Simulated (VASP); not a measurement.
## Co2Si: magnetic orders

Is Co2Si a ferromagnet or an antiferromagnet at this level? The start is a cell from a database of measured crystal structures.

Program: VASP 6.6.1. Level of theory: PBE, spin-polarised from a ferromagnetic start; plane waves and PAW (Co, Si), in the first sound run; inputs show where later runs differ. Results are calculated unless marked as measured.

This is a report of a sequence of runs, with most program output left out.

## (1) Set-up

It takes space group Pnma (No. 62, orthorhombic). The conventional cell has a = 4.918 Å, b = 3.738 Å, c = 7.109 Å, α = 90.00°, β = 90.00°, γ = 90.00°. Nearest to Co lie 5 Si at 2.32 to 2.62 Å and 5 Co at 2.54 to 2.65 Å. Co has 5 Si at 2.34 to 2.57 Å and 5 Co at 2.50 to 2.59 Å nearest. Nearest to Si lie 10 Co at 2.32 to 2.62 Å. Farther neighbours are not listed.

Coordinates:

```cif
data_structure
_symmetry_space_group_name_H-M 'Pnma'
_symmetry_Int_Tables_number 62
_cell_length_a 4.9180
_cell_length_b 3.7380
_cell_length_c 7.1090
_cell_angle_alpha 90.000
_cell_angle_beta 90.000
_cell_angle_gamma 90.000
_cell_volume 130.69
loop_
_atom_site_label
_atom_site_type_symbol
_atom_site_symmetry_multiplicity
_atom_site_Wyckoff_symbol
_atom_site_fract_x
_atom_site_fract_y
_atom_site_fract_z
_atom_site_occupancy
Co1 Co 4 c 0.32600 0.75000 0.93800 1
Co2 Co 4 c 0.46200 0.75000 0.28200 1
Si1 Si 4 c 0.79800 0.75000 0.88900 1
```

## (2) Relax in the ferromagnetic state

All later runs share one geometry, relaxed here from a start with parallel moments.

INCAR

```
SYSTEM = Co2Si
PREC = Normal
ENCUT = 350
EDIFF = 1E-05
NELM = 120
ISMEAR = 1
SIGMA = 0.1
LREAL = .FALSE.
ALGO = Normal
GGA = PE
NBANDS = 72
ISPIN = 2
MAGMOM = 2 2 2 2 2 2 2 2 0 0 0 0
LASPH = .TRUE.
LMAXMIX = 4
LORBIT = 11
LWAVE = .FALSE.
LCHARG = .FALSE.
IBRION = 2
NSW = 30
ISIF = 3
EDIFFG = -0.02
POTIM = 0.4
```

POSCAR

```
Co2Si
1.0
    4.9180000000      0.0000000000      0.0000000000
    0.0000000000      3.7380000000      0.0000000000
    0.0000000000      0.0000000000      7.1090000000
Co Si
8 4
Direct
    0.3260000000      0.7500000000      0.9380000000
    0.6740000000      0.2500000000      0.0620000000
    0.1740000000      0.2500000000      0.4380000000
    0.8260000000      0.7500000000      0.5620000000
    0.4620000000      0.7500000000      0.2820000000
    0.5380000000      0.2500000000      0.7180000000
    0.0380000000      0.2500000000      0.7820000000
    0.9620000000      0.7500000000      0.2180000000
    0.7980000000      0.7500000000      0.8890000000
    0.2020000000      0.2500000000      0.1110000000
    0.7020000000      0.2500000000      0.3890000000
    0.2980000000      0.7500000000      0.6110000000
```

KPOINTS

```
Automatic mesh
0
Gamma
4 5 3
0 0 0
```

The projector-augmented-wave data sets are Co and Si (PBE family, release 64).

Run with:

```
$ mpirun -np 1 vasp_std
```

The job ended after 13 min (1 MPI rank of AMD EPYC 9R45, shared host; peak memory 0.22 GiB).

The magnetic state follows from one typed start and may not be the lowest. The k-mesh is coarse for a metal. The run keeps the 8 symmetry operations of its start, so it cannot find a distortion of lower symmetry.

Relaxation path:

```tsv
step	energy less that of the first step (eV)	largest force (eV/Å)	pressure (GPa)	volume (Å³)
1	0.0000	0.2690	-5.88	130.69
2	-0.0290	0.1525	5.12	124.73
3	-0.0668	0.2040	0.80	127.26
4	-0.0662	0.2102	-0.12	127.54
5	-0.0665	0.2076	-0.26	127.43
6	-0.0667	0.2059	-0.09	127.35
7	-0.0716	0.1249	-0.09	127.38
8	-0.0744	0.1173	-0.21	127.43
9	-0.0777	0.0677	0.19	127.21
10	-0.0789	0.0511	0.62	126.97
11	-0.0798	0.0435	-0.39	127.49
12	-0.0800	0.0362	-0.14	127.33
13	-0.0800	0.0378	-0.11	127.31
14	-0.0804	0.0218	-0.02	127.28
15	-0.0806	0.0150	0.02	127.26
```

```tsv
conventional cell, symmetrised	before	after	change
a (Å)	4.918	4.876	-0.8 %
b (Å)	3.738	3.712	-0.7 %
c (Å)	7.109	7.030	-1.1 %
volume (Å³/atom)	10.89	10.61	-2.6 %
```

The atoms that moved most (Å, as changes of fractional coordinates times the final cell):

```tsv
atom	dx	dy	dz	length
Si10	0.005	0.000	-0.038	0.039
Si11	0.005	0.000	0.038	0.039
Si12	-0.005	0.000	-0.038	0.039
Si9	-0.005	0.000	0.038	0.039
Co2	0.000	0.000	0.016	0.016
Co1	0.000	0.000	-0.016	0.016
Co3	0.000	0.000	-0.016	0.016
Co4	0.000	0.000	0.016	0.016
```

The relaxed structure:

```
Co Si
1.0
     4.87635    0.00000    0.00000
     0.00000    3.71228    0.00000
     0.00000    0.00000    7.03010
Co Si
8 4
Cartesian
  1.5899 2.7842 6.5778
  3.2865 0.9281 0.4523
  0.8483 0.9281 3.0627
  4.0281 2.7842 3.9674
  2.2641 2.7842 1.9823
  2.6123 0.9281 5.0478
  0.1741 0.9281 5.4973
  4.7023 2.7842 1.5328
  3.8860 2.7842 6.2881
  0.9904 0.9281 0.7420
  3.4285 0.9281 2.7730
  1.4478 2.7842 4.2571
```

Numbers from this step:

```
electronic cycles                                 : 107
electrons                                         : 88
free energy (TOTEN)                               : -83.4849 eV
energy at zero smearing                           : -83.4875 eV
Fermi energy                                      : 11.60 eV
moment of the cell, from the last line of the log : 2.731 μB
metallic                                          : yes
```

Spin moment in the PAW sphere by atom:

```tsv
atom	spin moment in the PAW sphere (μB)
Co1	0.272
Co2	0.272
Co3	0.272
Co4	0.272
Co5	0.468
Co6	0.468
Co7	0.468
Co8	0.468
Si9	-0.020
Si10	-0.020
Si11	-0.020
Si12	-0.020
```

The run ended after 15 ionic steps, 0.081 eV below its first step, once forces and stress met EDIFFG = -0.02.

## (3) Magnetic order, start order fm, signs ++++++++

This step: PBE, spin-polarised, from parallel moments; plane waves and PAW (Co, Si) (VASP 6.6.1).

Each run starts from other signs of the moments at the same geometry and cutoff; gentle mixing helps it keep them. Any wave vector in a name is a fraction of the reciprocal vectors of the first cell as typed.

INCAR

```
SYSTEM = Co2Si
PREC = Normal
ENCUT = 350
EDIFF = 1E-06
NELM = 150
ISMEAR = 1
SIGMA = 0.1
LREAL = .FALSE.
ALGO = Normal
GGA = PE
NBANDS = 70
ISPIN = 2
MAGMOM = 2 2 2 2 2 2 2 2 0 0 0 0
LASPH = .TRUE.
LMAXMIX = 4
LORBIT = 11
LWAVE = .FALSE.
LCHARG = .TRUE.
AMIX = 0.2
BMIX = 1E-04
AMIX_MAG = 0.8
BMIX_MAG = 1E-04
```

POSCAR

```
Co2Si
1.0
    4.8763540836      0.0000000000      0.0000000000
    0.0000000000      3.7122773625      0.0000000000
    0.0000000000      0.0000000000      7.0300985045
Co Si
8 4
Direct
    0.3260400055      0.7500000000      0.9356589036
    0.6739599945      0.2500000000      0.0643410964
    0.1739599945      0.2500000000      0.4356589036
    0.8260400055      0.7500000000      0.5643410964
    0.4643004775      0.7500000000      0.2819690205
    0.5356995225      0.2500000000      0.7180309795
    0.0356995225      0.2500000000      0.7819690205
    0.9643004775      0.7500000000      0.2180309795
    0.7969070658      0.7500000000      0.8944470757
    0.2030929342      0.2500000000      0.1055529243
    0.7030929342      0.2500000000      0.3944470757
    0.2969070658      0.7500000000      0.6055529243
```

KPOINTS is that of step 2.

Run with:

```
$ mpirun -np 1 vasp_std
```

It took 1.8 min on 1 MPI rank; peak memory 0.21 GiB.

Numbers from this step:

```yaml
electronic_cycles: 19
free_energy_toten: -83.4741 eV
energy_at_zero_smearing: -83.4768 eV
moment_of_the_cell_from_the_last_line_of_the_log: 2.732 μB
```

Spin density in the ac plane at fractional y = 0.250, with atoms of Co and Si within 0.2 Å of it.

Values in e/Å³, 20 rows by 14 columns, each cell a mean:
```
 0.00  0.00 -0.01 -0.01  0.00  0.00  0.00  0.00  0.01  0.03  0.04  0.01  0.00  0.00
 0.03  0.01  0.00  0.00  0.00  0.00  0.00  0.00  0.00  0.00  0.00  0.00  0.00  0.02
 0.23  0.14  0.04  0.00  0.00  0.00  0.00  0.01  0.01  0.00  0.00  0.00  0.02  0.13
 0.56  0.45  0.17  0.02  0.00  0.00  0.04  0.11  0.13  0.04  0.00  0.00  0.06  0.30
 0.61  0.51  0.21  0.02  0.00  0.04  0.23  0.45  0.41  0.15  0.01  0.00  0.06  0.32
 0.24  0.23  0.09  0.00  0.00  0.08  0.36  0.63  0.56  0.21  0.02  0.00  0.01  0.09
 0.03  0.04  0.01  0.00  0.00  0.04  0.21  0.37  0.28  0.08  0.01  0.00  0.00  0.01
 0.00  0.00  0.00  0.00  0.00  0.01  0.05  0.09  0.05  0.01  0.00  0.00  0.00  0.00
 0.00  0.00  0.01  0.01  0.00  0.00  0.00  0.01  0.00  0.00  0.00  0.00  0.00  0.00
 0.01  0.06  0.12  0.11  0.03  0.00  0.00  0.00  0.00 -0.01 -0.01  0.00  0.00  0.00
 0.02  0.19  0.35  0.28  0.07  0.00  0.00 -0.01 -0.01  0.00  0.00  0.00 -0.01  0.00
 0.02  0.18  0.34  0.28  0.06  0.00  0.00 -0.01  0.00  0.00  0.00  0.00 -0.01  0.00
 0.02  0.09  0.14  0.11  0.03  0.00  0.00 -0.01 -0.01  0.00  0.00  0.00 -0.01  0.00
 0.00  0.01  0.02  0.01  0.00  0.00  0.00 -0.01 -0.01  0.00  0.00  0.00  0.00  0.00
 0.00  0.00  0.00  0.00  0.00  0.00  0.00  0.00  0.00  0.00  0.00  0.00  0.00  0.00
 0.00 -0.01  0.00  0.00  0.00  0.00  0.00  0.00  0.00  0.00  0.00  0.00  0.00  0.00
-0.01 -0.01  0.00  0.00  0.00  0.00  0.00  0.01  0.04  0.07  0.04  0.01  0.00  0.00
-0.01  0.00  0.00  0.00  0.00 -0.01  0.00  0.02  0.14  0.27  0.20  0.05  0.00  0.00
-0.01 -0.01  0.00  0.00  0.00 -0.01  0.00  0.02  0.19  0.40  0.30  0.07  0.00  0.00
 0.00 -0.01 -0.01 -0.01  0.00  0.00  0.00  0.01  0.12  0.24  0.19  0.06  0.00  0.00
```
Columns run along a (4.9 Å), rows up along c (7.0 Å). Atoms in or near the plane, at fractional coordinates: Co at (0.67, 0.06), Co at (0.17, 0.44), Co at (0.54, 0.72), Co at (0.04, 0.78), Si at (0.20, 0.11), Si at (0.70, 0.39).

Valence density in the ac plane at fractional y = 0.250, with atoms of Co and Si within 0.2 Å of it. It is the smooth field of the valence electrons, not physical close to the nuclei.

Ten even steps from '0' (0.0 e/Å³) to '9' (8.4 e/Å³), each cell a mean:
```
00000000011000
00000000000000
33100000000001
86200012100014
97200137620014
43100159820002
00000025410000
00000001100000
00000000000000
02321000000000
15972000000000
15872000000000
02331000000000
00000000000000
00000000000000
00000000000000
00000000121000
00000001365200
00000001597200
00000001364100
```
Columns run along a (4.9 Å), rows up along c (7.0 Å). Atoms in or near the plane, at fractional coordinates: Co at (0.67, 0.06), Co at (0.17, 0.44), Co at (0.54, 0.72), Co at (0.04, 0.78), Si at (0.20, 0.11), Si at (0.70, 0.39).

The largest moment at the end is 0.47 μB, and the moments of the cell sum to 2.73 μB.

## (4) Magnetic order, start order AFM 1, signs +--++--+

This step: PBE, spin-polarised, from moments of both signs; plane waves and PAW (Co, Si) (VASP 6.6.1).

INCAR, as its differences from that of step 3:

```diff
@@ -12,3 +12,3 @@
 ISPIN = 2
-MAGMOM = 2 2 2 2 2 2 2 2 0 0 0 0
+MAGMOM = 2 -2 -2 2 2 -2 -2 2 0 0 0 0
 LASPH = .TRUE.
```

POSCAR is that of step 3.

KPOINTS is that of step 3.

Run with:

```
$ mpirun -np 1 vasp_std
```

Run time: 2.2 min. Hardware: 1 MPI rank; peak memory 0.21 GiB.

This step gave:

```yaml
electronic_cycles: 22
free_energy_toten: -83.4004 eV
energy_at_zero_smearing: -83.3987 eV
fermi_energy: 11.63 eV
```

Spin moment in the PAW sphere by atom:

```tsv
atom	spin moment in the PAW sphere (μB)
Co1	-0.018
Co2	0.018
Co3	0.018
Co4	-0.018
Co5	0.229
Co6	-0.229
Co7	-0.229
Co8	0.229
Si9	0.002
Si10	-0.002
Si11	-0.002
Si12	0.002
```

Force by atom:

```tsv
atom	x (eV/Å)	y (eV/Å)	z (eV/Å)	size
Co1	0.014	0.000	-0.066	0.067
Co2	-0.014	0.000	0.066	0.067
Co3	-0.014	0.000	-0.066	0.067
Co4	0.014	0.000	0.066	0.067
Co5	-0.060	0.000	0.090	0.108
Co6	0.060	0.000	-0.090	0.108
Co7	0.060	0.000	0.090	0.108
Co8	-0.060	0.000	-0.090	0.108
Si9	0.029	0.000	-0.014	0.032
Si10	-0.029	0.000	0.014	0.032
Si11	-0.029	0.000	-0.014	0.032
Si12	0.029	0.000	0.014	0.032
```

Spin density in the ac plane at fractional y = 0.250, with atoms of Co and Si within 0.2 Å of it.

Ten even steps from '0' (-0.31 e/Å³) to '9' (0.03 e/Å³), each cell a mean:
```
99999999999999
88999999999998
66899998899987
12689987789984
01589852368984
55799730158997
88899854579998
99999988899999
99999999999999
98889999999999
99999999999999
99999999999999
98988999999999
99999999999999
99999999999999
99999999999999
99999999888899
99999999999999
99999999999999
99999999899999
```
Columns run along a (4.9 Å), rows up along c (7.0 Å). Atoms in or near the plane, at fractional coordinates: Co at (0.67, 0.06), Co at (0.17, 0.44), Co at (0.54, 0.72), Co at (0.04, 0.78), Si at (0.20, 0.11), Si at (0.70, 0.39).

Valence density in the ac plane at fractional y = 0.250, with atoms of Co and Si within 0.2 Å of it. It is the smooth field of the valence electrons, not physical close to the nuclei.

Ten even steps from '_' (0.0 e/Å³) to '@' (8.4 e/Å³), each cell a mean:
```
__________________....______
____________________________
----..____________________..
%%**::______..::..______..==
@@##::____..--##**::____..==
==--..____..++@@%%::______::
____________::++==..________
______________....__________
____________________________
__::--::..__________________
..++@@##::__________________
..++%%##::__________________
__::----..__________________
____________________________
____________________________
____________________________
________________..::..______
______________..--**++::____
______________..++@@##::____
______________..--**==..____
```
Columns run along a (4.9 Å), rows up along c (7.0 Å). Atoms in or near the plane, at fractional coordinates: Co at (0.67, 0.06), Co at (0.17, 0.44), Co at (0.54, 0.72), Co at (0.04, 0.78), Si at (0.20, 0.11), Si at (0.70, 0.39).

The largest moment at the end is 0.23 μB, and the moments of the cell sum to 0.00 μB.

## (5) Magnetic order, start order AFM 2, signs +-+--+-+

INCAR, as its differences from that of step 4:

```diff
@@ -12,3 +12,3 @@
 ISPIN = 2
-MAGMOM = 2 -2 -2 2 2 -2 -2 2 0 0 0 0
+MAGMOM = 2 -2 2 -2 -2 2 -2 2 0 0 0 0
 LASPH = .TRUE.
@@ -17,3 +17,3 @@
 LWAVE = .FALSE.
-LCHARG = .TRUE.
+LCHARG = .FALSE.
 AMIX = 0.2
```

POSCAR is that of step 4.

KPOINTS is that of step 4.

Run with:

```
$ mpirun -np 1 vasp_std
```

Wall time 1.9 min (1 MPI rank); peak memory 0.21 GiB.

The largest moment at the end is 0.01 μB, and the moments of the cell sum to 0.00 μB.

## (6) Magnetic order, start order AFM 3, signs ++----++

INCAR, as its differences from that of step 5:

```diff
@@ -12,3 +12,3 @@
 ISPIN = 2
-MAGMOM = 2 -2 2 -2 -2 2 -2 2 0 0 0 0
+MAGMOM = 2 2 -2 -2 -2 -2 2 2 0 0 0 0
 LASPH = .TRUE.
```

POSCAR is that of step 5.

KPOINTS is that of step 5.

Run with:

```
$ mpirun -np 1 vasp_std
```

The job ended after 1.8 min (1 MPI rank; peak memory 0.21 GiB).

The largest moment at the end is 0.00 μB, and the moments of the cell sum to 0.00 μB.

## (7) Side by side

Times are for 1 MPI rank of AMD EPYC 9R45, shared host. The runs compared:

```tsv
no.	start order	energy at zero smearing less the lowest (eV)	moment of the cell, from the last line of the log (μB)	time	memory (GiB)
1	fm	0	2.732	1.8 min	0.21
2	afm 1	0.07807	0	2.2 min	0.21
3	afm 2	0.08380	0	1.9 min	0.21
4	afm 3	0.08381	0	1.8 min	0.21
```

## (8) No spin polarisation

This step: PBE, no spin polarisation; plane waves and PAW (Co, Si) (VASP 6.6.1).

A run without spin shows what magnetism as such gains.

INCAR, as its differences from that of step 6:

```diff
@@ -10,7 +10,4 @@
 GGA = PE
-NBANDS = 70
-ISPIN = 2
-MAGMOM = 2 2 -2 -2 -2 -2 2 2 0 0 0 0
+NBANDS = 56
 LASPH = .TRUE.
-LMAXMIX = 4
 LORBIT = 11
```

POSCAR is that of step 6.

KPOINTS is that of step 6.

Run with:

```
$ mpirun -np 1 vasp_std
```

Wall time 45 s (1 MPI rank); peak memory 0.15 GiB.

This run has no spin polarisation, although Co can carry a moment.

Force by atom:

```tsv
atom	x (eV/Å)	y (eV/Å)	z (eV/Å)	size
Co1	0.0075	0.0000	-0.0608	0.0613
Co2	-0.0075	0.0000	0.0608	0.0613
Co3	-0.0075	0.0000	-0.0608	0.0613
Co4	0.0075	0.0000	0.0608	0.0613
Co5	-0.0485	0.0000	0.0646	0.0807
Co6	0.0485	0.0000	-0.0646	0.0807
Co7	0.0485	0.0000	0.0646	0.0807
Co8	-0.0485	0.0000	-0.0646	0.0807
Si9	0.0343	0.0000	-0.0191	0.0392
Si10	-0.0343	0.0000	0.0191	0.0392
Si11	-0.0343	0.0000	-0.0191	0.0392
Si12	0.0343	0.0000	0.0191	0.0392
```

Energy at zero smearing: -83.39296 eV.

## (9) Summary

This step: collinear magnetic orders, PBE; plane waves and PAW (VASP 6.6.1).

This step runs nothing: it gathers the runs above.

Numbers from this step:

```
mean moment in the lowest run : 0.3705 μB
```

Orders, by row:

```tsv
order	signs	energy above the lowest (meV/magnetic atom)	total moment (μB)	mean moment on carriers (μB)	gap on the mesh (eV)	signs at the end, of the atoms given a moment
fm	++++++++	0	2.732	0.3705	0	++++++++
afm 1	+--++--+	9.76	0	0.1235	0	0000+--+
afm 2	+-+--+-+	10.48	0	0.0045	0	00000000
afm 3	++----++	10.48	0	0.002	0	00000000
nm		10.48	0	0	0	-
```

## (10) Outcome

| Property | Result |
| --- | --- |
| mean moment in the lowest run | 0.371 μB |

**Reading.** The lowest run started as fm and holds 0.37 μB on average over the atoms that were given a moment; the next state, from afm 1, lies 9.8 meV a magnetic atom higher. It ends with the signs ++++++++ and a net moment of 2.73 μB a cell: all moments parallel. The starts afm 1, afm 2 and afm 3 ended with other signs than typed, or lost moments. On this k mesh the moments and energy differences of a metal are not converged, and no denser mesh was tried, so the order found is tentative. Only these collinear orders were tried, and their comparison leaves spin-orbit coupling out.

[Lines on the potential files, build, host, timing and source positions are cut from VASP's logs without a mark.]

[Logs are printed without paths, hosts, clocks, repeated set-up lines and the standing remarks that a program may print on its own settings, such as how far it seeks lower states.]

[Hosts, paths, dates, database ids (printed as entryN), source tags and the programs' standing remarks are cut or masked in the printed files.]

[Runs that stopped without an error message from VASP are left out.]

[In band tables of VASP the shares of atoms and orbitals are scaled to a sum of 1 inside the atoms' spheres.]
